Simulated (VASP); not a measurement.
# Driving VASP from ASE on CoPdO2, part 5 of 5

Do ASE scripts that read CoPdO2 from different structure formats give one answer, and do several routes find one equilibrium volume? All runs use PBEsol. Left out of this account: 1 further run (self-consistent run: a reference on another mesh). The start is a computed cell from the Materials Project.

VASP 6.6.1, plane waves and PAW; the level of theory is named at each step.

So far. Step 4 (Full relaxation (PBEsol, through ASE)): It ends with a largest force of 0.001 eV/Å and a pressure of 0.00 GPa. Step 5 (Equation of state by an ASE loop (PBEsol)): The fitted volume lies +0.17 % from the relaxed one.

### Step 8. Self-consistent run (PBEsol, through ASE), changed input

Level of this step: PBEsol, spin-polarised from a ferromagnetic start (one magnetic atom a cell); plane waves and PAW (Co, Pd, O) (VASP).

A single point gives energy, forces and stress at these settings. Some settings are moved from the usual, to see what they do.

run.py

```python
import numpy as np
from ase.calculators.vasp import Vasp
from ase import Atoms
from ase.dft.bandgap import bandgap

atoms = Atoms(['Co', 'Pd', 'O', 'O'],
              cell=[[1.43168991, 2.47975966, 0.0], [-1.43168991, 2.47975966, 0.0], [0.0, -1.65317311, 5.95777158]],
              scaled_positions=[[0.5, 0.5, 0.5], [0.0, 0.0, 0.0], [0.887524, 0.887524, 0.662572], [0.112476, 0.112476, 0.337428]],
              pbc=True)

calc = Vasp(
    xc='pbesol',
    pp='PBE',
    prec='Accurate',
    encut=250,
    ediff=1e-06,
    nelm=100,
    ismear=-1,
    sigma=0.05,
    lreal=False,
    algo='Normal',
    nbands=25,
    ispin=2,
    lasph=True,
    lmaxmix=4,
    lorbit=11,
    lwave=False,
    lcharg=False,
    kpar=4,
    isif=2,
    nelmdl=-12,
    pp_version='64',
    setups={'Co': '', 'Pd': '', 'O': ''},
    kpts=(10, 10, 10),
    gamma=True,
    txt='vasp.out',
    magmom=[2.0, 0.0, 0.0, 0.0],
)
atoms.calc = calc

print("energy (eV):", round(atoms.get_potential_energy(), 6))
print("Fermi level (eV):", round(calc.get_fermi_level(), 4))
print("forces (eV/A):")
print(np.round(atoms.get_forces(), 4))
print("stress (GPa, Voigt, tension positive):", np.round(atoms.get_stress() * 160.21766, 3))
print("magnetic moment (muB):", round(atoms.get_magnetic_moment(), 3))
gap, p1, p2 = bandgap(calc, direct=False)
print("gap on the mesh (eV):", round(gap, 4))
```

The projector-augmented-wave data sets are Co, Pd and O (PBE family, release 64).

Run with:

```sh
export ASE_VASP_COMMAND="mpirun -np 4 vasp_std"
python run.py
```

What it wrote:

```text
energy (eV): -28.349146
Fermi level (eV): 7.3136
forces (eV/A):
[[-0.     -0.      0.    ]
 [ 0.      0.      0.    ]
 [ 0.      0.     -0.2815]
 [ 0.     -0.      0.2815]]
stress (GPa, Voigt, tension positive): [90.245 90.245 88.636 -0.     0.     0.   ]
magnetic moment (muB): 0.0
gap on the mesh (eV): 0.0
```

It took 41 s on 4 MPI ranks of AMD EPYC 7R43, shared host; peak memory 0.62 GiB.

The INCAR that ASE wrote:

```
ENCUT = 250.000000
SIGMA = 0.050000
EDIFF = 1.00e-06
ALGO = Normal
GGA = PS
PREC = Accurate
ISIF = 2
ISMEAR = -1
ISPIN = 2
KPAR = 4
LMAXMIX = 4
LORBIT = 11
NBANDS = 25
NELM = 100
NELMDL = -12
MAGMOM = 1*2.0000 3*0.0000
LASPH = .TRUE.
LCHARG = .FALSE.
LWAVE = .FALSE.
LREAL = .FALSE.
```

The KPOINTS that ASE wrote:

```
KPOINTS created by Atomic Simulation Environment
0
Gamma
10 10 10
0 0 0
```

VASP's own log, vasp.out:

```text
[... set-up lines as in an earlier step ...]
 entering main loop
       N       E                     dE             d eps       ncg     rms          rms(c)
DAV:   1     0.132315825815E+03    0.13232E+03   -0.92763E+03 11952   0.729E+02
DAV:   2    -0.248573676664E+02   -0.15717E+03   -0.14346E+03 12623   0.228E+02
DAV:   3    -0.325369456421E+02   -0.76796E+01   -0.75327E+01 14019   0.564E+01
DAV:   4    -0.326126908740E+02   -0.75745E-01   -0.75699E-01 13331   0.584E+00
DAV:   5    -0.326143703111E+02   -0.16794E-02   -0.16793E-02 14149   0.859E-01
DAV:   6    -0.326144345041E+02   -0.64193E-04   -0.64193E-04 14260   0.165E-01
DAV:   7    -0.326144367863E+02   -0.22821E-05   -0.22812E-05 13539   0.290E-02
DAV:   8    -0.326144368801E+02   -0.93846E-07   -0.94834E-07 10595   0.612E-03
DAV:   9    -0.326144368925E+02   -0.12374E-07   -0.11990E-07  8276   0.237E-03
DAV:  10    -0.326144368971E+02   -0.46057E-08   -0.39983E-08  7206   0.137E-03
DAV:  11    -0.326144368989E+02   -0.17758E-08   -0.15169E-08  6672   0.831E-04
DAV:  12    -0.326144368992E+02   -0.37562E-09   -0.58746E-09  6386   0.519E-04    0.278E+01
DAV:  13    -0.587679820130E+02   -0.26154E+02   -0.15636E+02 14807   0.123E+02    0.656E+01
DAV:  14    -0.324369208122E+02    0.26331E+02   -0.21736E+01 15403   0.653E+01    0.231E+01
DAV:  15    -0.287399748811E+02    0.36969E+01   -0.10422E+01 14409   0.770E+01    0.969E+00
DAV:  16    -0.285581666221E+02    0.18181E+00   -0.22835E+00 14242   0.119E+01    0.588E+00
DAV:  17    -0.283536563719E+02    0.20451E+00   -0.25971E-01 15877   0.794E+00    0.210E+00
DAV:  18    -0.283556226690E+02   -0.19663E-02   -0.76429E-02 13968   0.215E+00    0.954E-01
DAV:  19    -0.283568594199E+02   -0.12368E-02   -0.30333E-03 15584   0.580E-01    0.341E-01
DAV:  20    -0.283571210516E+02   -0.26163E-03   -0.17107E-03 15462   0.453E-01    0.158E-01
DAV:  21    -0.283571074706E+02    0.13581E-04   -0.15597E-04 13647   0.106E-01    0.936E-02
DAV:  22    -0.283571088300E+02   -0.13594E-05   -0.16692E-05 14048   0.402E-02    0.499E-02
DAV:  23    -0.283570994208E+02    0.94092E-05   -0.78875E-06 14327   0.385E-02    0.256E-02
DAV:  24    -0.283570956138E+02    0.38069E-05   -0.50480E-06 15106   0.296E-02    0.107E-02
DAV:  25    -0.283570951390E+02    0.47483E-06   -0.64228E-07  6450   0.893E-03
   1 F= -.28357095E+02 E0= -.28349146E+02  d E =-.158975E-01  mag=     0.0000
```

From OUTCAR (step 8):

```text
   k-points           NKPTS =    116   k-points in BZ     NKDIM =    116   number of bands    NBANDS=     25

   ENCUT  =  250.0 eV  18.37 Ry    4.29 a.u.   3.69  3.69  7.97*2*pi/ulx,y,z

   NELECT =      31.0000    total number of electrons

 E-fermi :   7.3136

 spin component 1
 k-point     1 :       0.0000    0.0000    0.0000
  band No.  band energies     occupation
    ...
     12       5.6964      1.00000
     13       5.6964      1.00000
     14       5.9284      1.00000
     15       5.9284      1.00000
     16       6.4052      1.00000
     17       9.3055      0.00000
     18       9.3055      0.00000
     19      10.0139      0.00000
     20      13.6087      0.00000
     21      16.4645      0.00000
    ...

 k-point     2 :       0.1000   -0.0000   -0.0000
  band No.  band energies     occupation
    ...
     12       5.5515      1.00000
     13       5.6971      1.00000
     14       6.0293      1.00000
     15       6.1740      1.00000
     16       6.4419      1.00000
     17       9.0960      0.00000
     18       9.2246      0.00000
     19      10.2118      0.00000
     20      14.0751      0.00000
     21      16.7312      0.00000
    ...

  Total      -23.8279327    -23.8279326    -23.4030426     -0.0000000      0.0000000     -0.0000000
  in kB     -902.4529057   -902.4529022   -886.3607316     -0.0000000      0.0000005     -0.0000000
  external PRESSURE =    -897.0888465 kB  Pullay stress =       0.0000000 kB

 POSITION                                       TOTAL-FORCE (eV/Angst)
 -----------------------------------------------------------------------------------
      0.00000      1.65317      2.97889        -0.000000     -0.000000      0.000000
      0.00000      0.00000      0.00000         0.000000      0.000000      0.000000
      0.00000      3.30635      3.94745         0.000000      0.000000     -0.281509
      0.00000     -0.00000      2.01032         0.000000     -0.000000      0.281509
 -----------------------------------------------------------------------------------
    total drift:                               -0.000000      0.000000     -0.000000

  FREE ENERGIE OF THE ION-ELECTRON SYSTEM (eV)
  ---------------------------------------------------
  free  energy   TOTEN  =       -28.3570951390 eV

  energy  without entropy=      -28.3411976428  energy(sigma->0) =      -28.34914639

 magnetization (x)
# of ion       s       p       d       tot
------------------------------------------
    1       -0.000  -0.000  -0.000  -0.000
    2        0.000   0.000   0.000   0.000
    3       -0.000   0.000   0.000   0.000
    4       -0.000   0.000   0.000   0.000
--------------------------------------------------
tot          0.000   0.000  -0.000   0.000

[... 3 parts as in an earlier step ...]

[... 17 further parts left out ...]
```

The run converged; its settings lie outside those of the reference runs, so its numbers are set aside.

Settings moved from the usual: NELMDL = -12, ENCUT = 250 and k-mesh = 10×10×10.

NELMDL acts on the way to self-consistency or on speed; a fully converged result doesn't depend on them, though slow mixing can meet EDIFF with the stress still off.

### Step 9. What came out

```
energy, ASE, structure read from a POSCAR                   : -6.92246 eV/atom
energy, ASE, structure read from a CIF with its space group : -6.92731 eV/atom
volume from VASP's own relaxation                           : 10.08 Å³/atom
volume from the fit of the ASE volume loop                  : 10.10 Å³/atom
volume from BFGS in ASE                                     : 10.08 Å³/atom
```

In words: With the structure read from a CIF with its space group, ASE's run differs from the first script by -4.8 meV an atom, on the larger cell and its own mesh. The routes to the equilibrium volume agree within 0.21 %. VASP's relaxation keeps the plane waves of its start, while ASE starts VASP afresh at each cell, and a loop at fixed shape can't relax anything but the volume. A metal found without U or exact exchange in such a compound may be an artefact of the functional and of the small cell. Only the typed magnetic starts were tried, so the magnetic ground state may differ and with it the other results.

[Lines on the potential files, build, host, timing and source positions are cut from VASP's logs without a mark.]

[Logs are printed without paths, hosts, clocks, repeated set-up lines and the standing remarks that a program may print on its own settings, such as how far it seeks lower states.]

[Hosts, paths, dates, database ids (printed as entryN), source tags and the programs' standing remarks are cut or masked in the printed files.]

[A measured line is paired with the nearest computed mode of its activity, which favours agreement.]

[In band tables of VASP the shares of atoms and orbitals are scaled to a sum of 1 inside the atoms' spheres.]
